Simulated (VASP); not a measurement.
# GW on HfS2, part 2 of 4

How does the gap of HfS2 change from the starting functional to GW? The cell is of the CdI2 type, one of the forms listed for this formula. The start joins lattice constants measured in a paper with the fractional positions of a database entry.

VASP 6.6.1, plane waves and PAW; the level of theory is named at each step.

So far. Step 2 (Relaxation): At PBE, with these data sets, the largest force is down to 0.0068 eV/Å.

## 3. Ground state

This step: PBE, spin-orbit coupling; plane waves and PAW (Hf_sv_GW, S_GW) (VASP 6.6.1).

The orbitals come from a self-consistent PBE run with a tight EDIFF and a narrow smearing. KPOINTS_OPT adds the bands along a path, which shows whether the mesh holds the band edges.

Contents of INCAR:

```
SYSTEM = HfS2
PREC = Accurate
ENCUT = 330
EDIFF = 1E-08
NELM = 100
ISMEAR = 0
SIGMA = 0.01
LREAL = .FALSE.
ALGO = Normal
GGA = PE
LNONCOLLINEAR = .TRUE.
MAGMOM = 0 0 0 0 0 0 0 0 0
NBANDS = 36
GGA_COMPAT = .FALSE.
LASPH = .TRUE.
LSORBIT = .TRUE.
LMAXMIX = 4
LORBIT = 11
LWAVE = .TRUE.
LCHARG = .FALSE.
KPAR = 4
```

Contents of POSCAR:

```
HfS2
1.0
    3.6350000000      0.0000000000      0.0000000000
   -1.8175000000      3.1480020000      0.0000000000
    0.0000000000      0.0000000000      5.8500000000
Hf S
1 2
Direct
    0.0000000000      0.0000000000      0.0000000000
    0.6666666700      0.3333333300      0.7531927089
    0.3333333300      0.6666666700      0.2468072911
```

Contents of KPOINTS:

```
Automatic mesh
0
Gamma
3 3 4
0 0 0
```

Contents of KPOINTS_OPT:

```
Line mode
12
Line-mode
Reciprocal
  0.00000000   0.00000000   0.00000000 GAMMA
  0.50000000   0.00000000   0.00000000 M

  0.50000000   0.00000000   0.00000000 M
  0.33333333   0.33333333   0.00000000 K

  0.33333333   0.33333333   0.00000000 K
  0.00000000   0.00000000   0.00000000 GAMMA

  0.00000000   0.00000000   0.00000000 GAMMA
  0.00000000   0.00000000   0.50000000 A

  0.00000000   0.00000000   0.50000000 A
  0.50000000   0.00000000   0.50000000 L

  0.50000000   0.00000000   0.50000000 L
  0.33333333   0.33333333   0.50000000 H

  0.33333333   0.33333333   0.50000000 H
  0.00000000   0.00000000   0.50000000 A

  0.50000000   0.00000000   0.50000000 L
  0.50000000   0.00000000   0.00000000 M

  0.33333333   0.33333333   0.00000000 K
  0.33333333   0.33333333   0.50000000 H
```

PAW data sets: Hf_sv_GW and S_GW (PBE family, release 64).

Launch:

```console
mpirun -np 8 vasp_ncl
```

What it wrote:

```text
[banner, memory and clock lines left out]
running    8 mpi-ranks, on    1 nodes
 distrk:  each k-point on    2 cores,    4 groups
 distr:  one band on    1 cores,    2 groups

 POSCAR found type information on POSCAR HfS
 POSCAR found :  2 types and       3 ions
 [... a notice as in an earlier step ...]

 LDA part: xc-table for (Slater+PW92), standard interpolation
 POSCAR, INCAR and KPOINTS ok, starting setup
 FFT: planning ... GRIDC
 FFT: planning ... GRID_SOFT
 FFT: planning ... GRID
 WAVECAR not read
 entering main loop
       N       E                     dE             d eps       ncg     rms          rms(c)
DAV:   1     0.131812320367E+03    0.13181E+03   -0.92765E+03   776   0.852E+02
DAV:   2    -0.205328854392E+02   -0.15235E+03   -0.14643E+03   944   0.247E+02
DAV:   3    -0.293194892531E+02   -0.87866E+01   -0.87359E+01   912   0.620E+01
DAV:   4    -0.296261866399E+02   -0.30670E+00   -0.30637E+00  1036   0.102E+01
DAV:   5    -0.296306725426E+02   -0.44859E-02   -0.44838E-02   908   0.145E+00    0.842E+01
DAV:   6    -0.268675434336E+02    0.27631E+01   -0.46980E+00   784   0.126E+01    0.586E+01
DAV:   7    -0.268802091762E+02   -0.12666E-01   -0.32339E+00   916   0.109E+01    0.131E+01
DAV:   8    -0.267256513213E+02    0.15456E+00   -0.44765E-01   848   0.466E+00    0.268E+00
DAV:   9    -0.266922289823E+02    0.33422E-01   -0.16591E-01   904   0.234E+00    0.527E+00
DAV:  10    -0.266911711775E+02    0.10578E-02   -0.26988E-02   892   0.877E-01    0.282E-01
DAV:  11    -0.266912292256E+02   -0.58048E-04   -0.15457E-03   972   0.232E-01    0.289E-01
DAV:  12    -0.266911741403E+02    0.55085E-04   -0.42420E-04   868   0.135E-01    0.312E-01
DAV:  13    -0.266911687164E+02    0.54239E-05   -0.46788E-05   872   0.510E-02    0.203E-02
DAV:  14    -0.266911691149E+02   -0.39846E-06   -0.80996E-06   936   0.149E-02    0.100E-01
DAV:  15    -0.266911680684E+02    0.10465E-05   -0.86576E-07   908   0.718E-03    0.432E-03
DAV:  16    -0.266911680016E+02    0.66750E-07   -0.41013E-07   912   0.388E-03    0.194E-02
DAV:  17    -0.266911680738E+02   -0.72142E-07   -0.57233E-08   800   0.143E-03    0.812E-03
DAV:  18    -0.266911680699E+02    0.38854E-08   -0.26713E-09   548   0.396E-04
   1 F= -.26691168E+02 E0= -.26691168E+02  d E =-.404274E-97  mag=     0.0000    -0.0000    -0.0000
 Start KPOINTS_OPT (optional k-point list driver)
k-point batch [1-10\108]
       N       E                     dE             ncg
DAV:   1    -0.108948466890E+04   -0.31773E+04      792
DAV:   2    -0.262804144554E+04   -0.15386E+04      912
DAV:   3    -0.272627839791E+04   -0.98237E+02      940
DAV:   4    -0.272991208744E+04   -0.36337E+01     1004
DAV:   5    -0.272997648500E+04   -0.64398E-01      944
DAV:   6    -0.272997944861E+04   -0.29636E-02     1124
DAV:   7    -0.272997948465E+04   -0.36034E-04     1040
DAV:   8    -0.272997948560E+04   -0.95487E-06     1128
DAV:   9    -0.272997948562E+04   -0.16978E-07      856
DAV:  10    -0.272997948562E+04   -0.91813E-09      696
[...]
k-point batch [101-108\108]
       N       E                     dE             ncg
DAV:   1     0.385868114196E+03   -0.66433E+04      648
DAV:   2    -0.762961723269E+03   -0.11488E+04      724
DAV:   3    -0.828912670892E+03   -0.65951E+02      728
DAV:   4    -0.831281768115E+03   -0.23691E+01      768
DAV:   5    -0.831321587594E+03   -0.39819E-01      736
DAV:   6    -0.831323548976E+03   -0.19614E-02      896
DAV:   7    -0.831323583342E+03   -0.34366E-04      808
DAV:   8    -0.831323584552E+03   -0.12096E-05      896
DAV:   9    -0.831323584634E+03   -0.81805E-07      624
DAV:  10    -0.831323584634E+03   -0.36516E-09      544
 writing wavefunctions
```

It took 55 s on 8 MPI ranks of AMD EPYC 7R43, shared host; peak memory 1.7 GiB; 6.8 min of CPU time.

OUTCAR, selected parts (step 3):

```text
The static configuration has the point symmetry D_3d.

 Found     10 irreducible k-points:

   k-points           NKPTS =     10   k-points in BZ     NKDIM =     10   number of bands    NBANDS=     36

   dimension x,y,z NGX =    24 NGY =   24 NGZ =   36
   dimension x,y,z NGXF=    48 NGYF=   48 NGZF=   72

   ENCUT  =  330.0 eV  24.25 Ry    4.92 a.u.   5.38  5.38  8.67*2*pi/ulx,y,z

   NELECT =      24.0000    total number of electrons

 E-fermi :   4.8986

 k-point     1 :       0.0000    0.0000    0.0000
  band No.  band energies     occupation
    ...
     20       4.4844      1.00000
     21       4.6595      1.00000
     22       4.6595      1.00000
     23       4.7518      1.00000
     24       4.7518      1.00000
     25       6.5033      0.00000
     26       6.5033      0.00000
     27       6.5510      0.00000
     28       6.5510      0.00000
     29       7.2139      0.00000
    ...

 k-point     2 :       0.3333    0.0000    0.0000
  band No.  band energies     occupation
    ...
     20       2.1900      1.00000
     21       3.3793      1.00000
     22       3.3793      1.00000
     23       3.6090      1.00000
     24       3.6090      1.00000
     25       5.9866      0.00000
     26       5.9866      0.00000
     27       8.1155      0.00000
     28       8.1155      0.00000
     29       8.4611      0.00000
    ...

  Total        0.9255910      0.9255908      0.3128971     -0.0000000      0.0000000     -0.0000000
  in kB       22.1530947     22.1530898      7.4888801     -0.0000000      0.0000000     -0.0000000
  external PRESSURE =      17.2650215 kB  Pullay stress =       0.0000000 kB

  energy-cutoff  :      330.00
  volume of cell :       66.94
      direct lattice vectors                 reciprocal lattice vectors
     3.635000000  0.000000000  0.000000000     0.275103164  0.158830903  0.000000000
    -1.817500000  3.148002000  0.000000000     0.000000000  0.317661806  0.000000000
     0.000000000  0.000000000  5.850000000     0.000000000  0.000000000  0.170940171

 POSITION                                       TOTAL-FORCE (eV/Angst)
 -----------------------------------------------------------------------------------
      0.00000      0.00000      0.00000         0.000000      0.000000      0.000000
      1.81750      1.04933      4.40618         0.000000     -0.000000      0.122979
     -0.00000      2.09867      1.44382        -0.000000      0.000000     -0.122979
 -----------------------------------------------------------------------------------
    total drift:                                0.000000      0.000000     -0.000000

  FREE ENERGIE OF THE ION-ELECTRON SYSTEM (eV)
  ---------------------------------------------------
  free  energy   TOTEN  =       -26.6911680699 eV

  energy  without entropy=      -26.6911680699  energy(sigma->0) =      -26.69116807

 Spin-Orbit-Coupling matrix elements
 Ion:    1  E_soc:     -2.4602654
 Ion:    2  E_soc:     -0.0033701
 Ion:    3  E_soc:     -0.0033701

 total charge
# of ion       s       p       d       f       tot
--------------------------------------------------
    1        3.960   5.995   1.203   0.053  11.211
    2        1.326   2.407   0.029   0.000   3.762
    3        1.326   2.407   0.029   0.000   3.762
--------------------------------------------------
tot          6.612  10.808   1.262   0.053  18.734

 magnetization (x)
# of ion       s       p       d       f       tot
--------------------------------------------------
    1        0.000  -0.000   0.000   0.000  -0.000
    2       -0.000   0.000   0.000   0.000   0.000
    3        0.000  -0.000   0.000   0.000  -0.000
--------------------------------------------------
tot         -0.000  -0.000   0.000   0.000  -0.000

 magnetization (y)
# of ion       s       p       d       f       tot
--------------------------------------------------
    1        0.000   0.000   0.000  -0.000   0.000
    2        0.000  -0.000   0.000   0.000  -0.000
    3       -0.000  -0.000   0.000   0.000  -0.000
--------------------------------------------------
tot          0.000  -0.000   0.000  -0.000  -0.000

 magnetization (z)
# of ion       s       p       d       f       tot
--------------------------------------------------
    1       -0.000   0.000  -0.000  -0.000  -0.000
    2        0.000   0.000   0.000   0.000   0.000
    3        0.000   0.000   0.000   0.000   0.000
--------------------------------------------------
tot         -0.000   0.000  -0.000  -0.000  -0.000

[... 2 parts as in an earlier step ...]

[... 7 further parts left out ...]
```

Numbers from this step:

| Property | Result |
| --- | --- |
| free energy (TOTEN) | -26.69 eV |
| Fermi energy | 4.899 eV |
| pressure | 1.727 GPa |
| least gap on mesh and path | 0.9100 eV |
| least direct gap on mesh and path | 1.752 eV |

The spin moment in the PAW sphere vanishes on all atoms.

On-site spin-orbit energy by atom:

| atom | on-site spin-orbit energy (eV) |
| --- | --- |
| Hf1 | -2.46 |
| S2 | 0.00 |
| S3 | 0.00 |

The highest empty bands on the path are converged less tightly, to about 0.1 eV. Electronic bands along the path, in eV, zero at the valence-band top; v1 is the highest filled band, c1 the lowest empty one:

| point | v4 | v3 | v2 | v1 | c1 | c2 | c3 | c4 |
| --- | --- | --- | --- | --- | --- | --- | --- | --- |
| Γ | -0.09 | -0.09 | 0.00 | 0.00 | 1.75 | 1.75 | 1.80 | 1.80 |
| 0.45 of the way | -1.06 | -1.06 | -0.42 | -0.42 | 1.51 | 1.51 | 2.86 | 2.86 |
| M | -2.08 | -2.08 | -1.41 | -1.41 | 1.05 | 1.05 | 3.71 | 3.71 |
| 0.55 of the way | -2.37 | -2.37 | -1.74 | -1.74 | 2.04 | 2.04 | 3.43 | 3.43 |
| K | -2.23 | -2.23 | -1.70 | -1.70 | 2.37 | 2.37 | 3.40 | 3.40 |
| 0.55 of the way | -1.61 | -1.61 | -0.53 | -0.53 | 1.98 | 1.98 | 2.52 | 2.52 |
| Γ | -0.09 | -0.09 | 0.00 | 0.00 | 1.75 | 1.75 | 1.80 | 1.80 |
| 0.45 of the way | -0.29 | -0.29 | -0.16 | -0.16 | 1.75 | 1.75 | 1.78 | 1.78 |
| A | -0.38 | -0.38 | -0.24 | -0.24 | 1.73 | 1.73 | 1.75 | 1.75 |
| 0.45 of the way | -1.11 | -1.11 | -0.91 | -0.91 | 1.45 | 1.45 | 2.93 | 2.93 |
| L | -1.21 | -1.21 | -0.89 | -0.89 | 0.91 | 0.91 | 3.72 | 3.72 |
| 0.55 of the way | -1.96 | -1.96 | -1.34 | -1.34 | 1.79 | 1.79 | 3.44 | 3.44 |
| H | -1.91 | -1.91 | -1.90 | -1.90 | 2.56 | 2.56 | 3.06 | 3.06 |
| 0.45 of the way | -1.96 | -1.96 | -0.95 | -0.95 | 2.21 | 2.21 | 2.36 | 2.36 |
| A | -0.38 | -0.38 | -0.24 | -0.24 | 1.73 | 1.73 | 1.75 | 1.75 |
| jump to L | -1.21 | -1.21 | -0.89 | -0.89 | 0.91 | 0.91 | 3.72 | 3.72 |
| 0.55 of the way | -1.58 | -1.58 | -1.26 | -1.26 | 1.02 | 1.02 | 3.71 | 3.71 |
| M | -2.08 | -2.08 | -1.41 | -1.41 | 1.05 | 1.05 | 3.71 | 3.71 |
| jump to K | -2.23 | -2.23 | -1.70 | -1.70 | 2.37 | 2.37 | 3.40 | 3.40 |
| 0.45 of the way | -2.08 | -2.08 | -1.93 | -1.93 | 2.46 | 2.46 | 3.24 | 3.24 |
| H | -1.91 | -1.91 | -1.90 | -1.90 | 2.56 | 2.56 | 3.06 | 3.06 |

Of the projections kept (Hf, S), the largest for each band there; the rest of the weight can lie on other orbitals:

| point | v4 | v3 | v2 | v1 | c1 | c2 | c3 | c4 |
| --- | --- | --- | --- | --- | --- | --- | --- | --- |
| Γ | S 0.96 | S 0.96 | S 0.96 | S 0.96 | Hf 0.93 | Hf 0.93 | Hf 0.91 | Hf 0.91 |
| M | S 0.95 | S 0.95 | S 0.94 | S 0.94 | Hf 0.79 | Hf 0.79 | Hf 0.98 | Hf 0.98 |
| K | S 0.77 | S 0.77 | S 0.93 | S 0.93 | Hf 0.94 | Hf 0.94 | Hf 0.74 | Hf 0.74 |
| Γ | S 0.96 | S 0.96 | S 0.96 | S 0.96 | Hf 0.93 | Hf 0.93 | Hf 0.91 | Hf 0.91 |
| A | S 0.96 | S 0.96 | S 0.96 | S 0.96 | Hf 0.92 | Hf 0.92 | Hf 0.91 | Hf 0.91 |
| L | S 0.94 | S 0.94 | S 0.95 | S 0.95 | Hf 0.82 | Hf 0.82 | Hf 0.98 | Hf 0.98 |

The cell has a gap of 0.910 eV on mesh and path. Forces of up to 0.12 eV/Å remain in these settings.

## 4. Empty bands, SOC yes, program vasp ncl

ALGO = Exact makes the empty bands from the converged ground state in one step. LOPTICS writes the k-derivatives of the orbitals (WAVEDER), which give the long-wavelength limit of the screening.

Contents of INCAR:

```
SYSTEM = HfS2
PREC = Accurate
ENCUT = 330
ISMEAR = 0
SIGMA = 0.01
LREAL = .FALSE.
GGA = PE
LNONCOLLINEAR = .TRUE.
MAGMOM = 0 0 0 0 0 0 0 0 0
NBANDS = 400
GGA_COMPAT = .FALSE.
LASPH = .TRUE.
LSORBIT = .TRUE.
LMAXMIX = 4
ALGO = Exact
NELM = 1
LWAVE = .TRUE.
LCHARG = .FALSE.
LOPTICS = .TRUE.
NEDOS = 1000
CSHIFT = 0.1
```

POSCAR is that of step 3.

KPOINTS is that of step 3.

Launch:

```console
mpirun -np 8 vasp_ncl
```

What it wrote:

```text
[banner, memory and clock lines left out]
running    8 mpi-ranks, on    1 nodes
 distrk:  each k-point on    8 cores,    1 groups
 distr:  one band on    1 cores,    8 groups

 POSCAR found type information on POSCAR HfS
 POSCAR found :  2 types and       3 ions
 [... a notice as in an earlier step ...]

 LDA part: xc-table for (Slater+PW92), standard interpolation
 found WAVECAR, reading the header
  number of bands has changed, file:    36 present:   400
  trying to continue reading WAVECAR, but it might fail
 POSCAR, INCAR and KPOINTS ok, starting setup
 FFT: planning ... GRIDC
 FFT: planning ... GRID_SOFT
 FFT: planning ... GRID
 reading WAVECAR
 random initialization beyond band           36
 the WAVECAR file was read successfully
 initial charge from wavefunction
 entering main loop
       N       E                     dE             d eps       ncg     rms          rms(c)
DIA:   1    -0.266911680875E+02   -0.26691E+02    0.00000E+00     0   0.000E+00
   1 F= -.26691168E+02 E0= -.26691168E+02  d E =-.302996E-87  mag=     0.0000     0.0000    -0.0000
 writing wavefunctions
 optical routines
 imaginary and real dielectric function
 recalculating local potential from charge density
 direction            1
 direction            2
 direction            3
```

The job ended after 42 s (8 MPI ranks; peak memory 1.8 GiB).

Parts of OUTCAR (step 4):

```text
The static configuration has the point symmetry D_3d.

 Found     10 irreducible k-points:

   k-points           NKPTS =     10   k-points in BZ     NKDIM =     10   number of bands    NBANDS=    400

   NELECT =      24.0000    total number of electrons

 E-fermi :   4.8906

 k-point     1 :       0.0000    0.0000    0.0000
  band No.  band energies     occupation
    ...
     20       4.4844      1.00000
     21       4.6595      1.00000
     22       4.6595      1.00000
     23       4.7518      1.00000
     24       4.7518      1.00000
     25       6.5033      0.00000
     26       6.5033      0.00000
     27       6.5511      0.00000
     28       6.5511      0.00000
     29       7.2139      0.00000
    ...

 k-point     2 :       0.3333    0.0000    0.0000
  band No.  band energies     occupation
    ...
     20       2.1901      1.00000
     21       3.3794      1.00000
     22       3.3794      1.00000
     23       3.6090      1.00000
     24       3.6090      1.00000
     25       5.9866      0.00000
     26       5.9866      0.00000
     27       8.1156      0.00000
     28       8.1156      0.00000
     29       8.4612      0.00000
    ...

  Total        0.9253407      0.9253405      0.3121116     -0.0000000      0.0000000      0.0000000
  in kB       22.1471048     22.1470999      7.4700801     -0.0000000      0.0000000      0.0000000
  external PRESSURE =      17.2547616 kB  Pullay stress =       0.0000000 kB

 POSITION                                       TOTAL-FORCE (eV/Angst)
 -----------------------------------------------------------------------------------
      0.00000      0.00000      0.00000        -0.000000      0.000000      0.000000
      1.81750      1.04933      4.40618         0.000000      0.000000      0.122940
     -0.00000      2.09867      1.44382        -0.000000      0.000000     -0.122940
 -----------------------------------------------------------------------------------
    total drift:                                0.000000      0.000000     -0.000000

  FREE ENERGIE OF THE ION-ELECTRON SYSTEM (eV)
  ---------------------------------------------------
  free  energy   TOTEN  =       -26.6911680875 eV

  energy  without entropy=      -26.6911680875  energy(sigma->0) =      -26.69116809

 plasma frequency squared (from intraband transitions) (eV^2)
  --------------------------------------------------------------------------------------
       0.000       0.000       0.000
       0.000       0.000       0.000
      -0.000       0.000       0.000

 Spin-Orbit-Coupling matrix elements
 Ion:    1  E_soc:     -2.4602649
 Ion:    2  E_soc:     -0.0033701
 Ion:    3  E_soc:     -0.0033701

[... 8 parts as in an earlier step ...]

[... 4 further parts left out ...]
```

The gap is read on the k-mesh alone, so it is an upper bound where the band edges lie off the mesh.

A gap read on the k-mesh alone can miss the band edges.

This step gave:

```
gap on the k-mesh              : 1.130 eV
least direct gap on the k-mesh : 1.752 eV
```

WAVECAR now holds 400 bands for 24 electrons. Its independent-particle dielectric tensor has xx, yy, zz = 20.4, 20.4, 8.3 on this mesh, which isn't tested for convergence in mesh or bands and lacks local fields.

(Continued in part 3 of 4.)

[Lines on the potential files, build, host, timing and source positions are cut from VASP's logs without a mark.]

[Logs are printed without paths, hosts, clocks, repeated set-up lines and the standing remarks that a program may print on its own settings, such as how far it seeks lower states.]

[Hosts, paths, dates, database ids (printed as entryN), source tags and the programs' standing remarks are cut or masked in the printed files.]

[Pressures printed for these runs are not shown converged in the cutoff: they can be off by several GPa and have the wrong sign.]

[In band tables of VASP the shares of atoms and orbitals are scaled to a sum of 1 inside the atoms' spheres.]
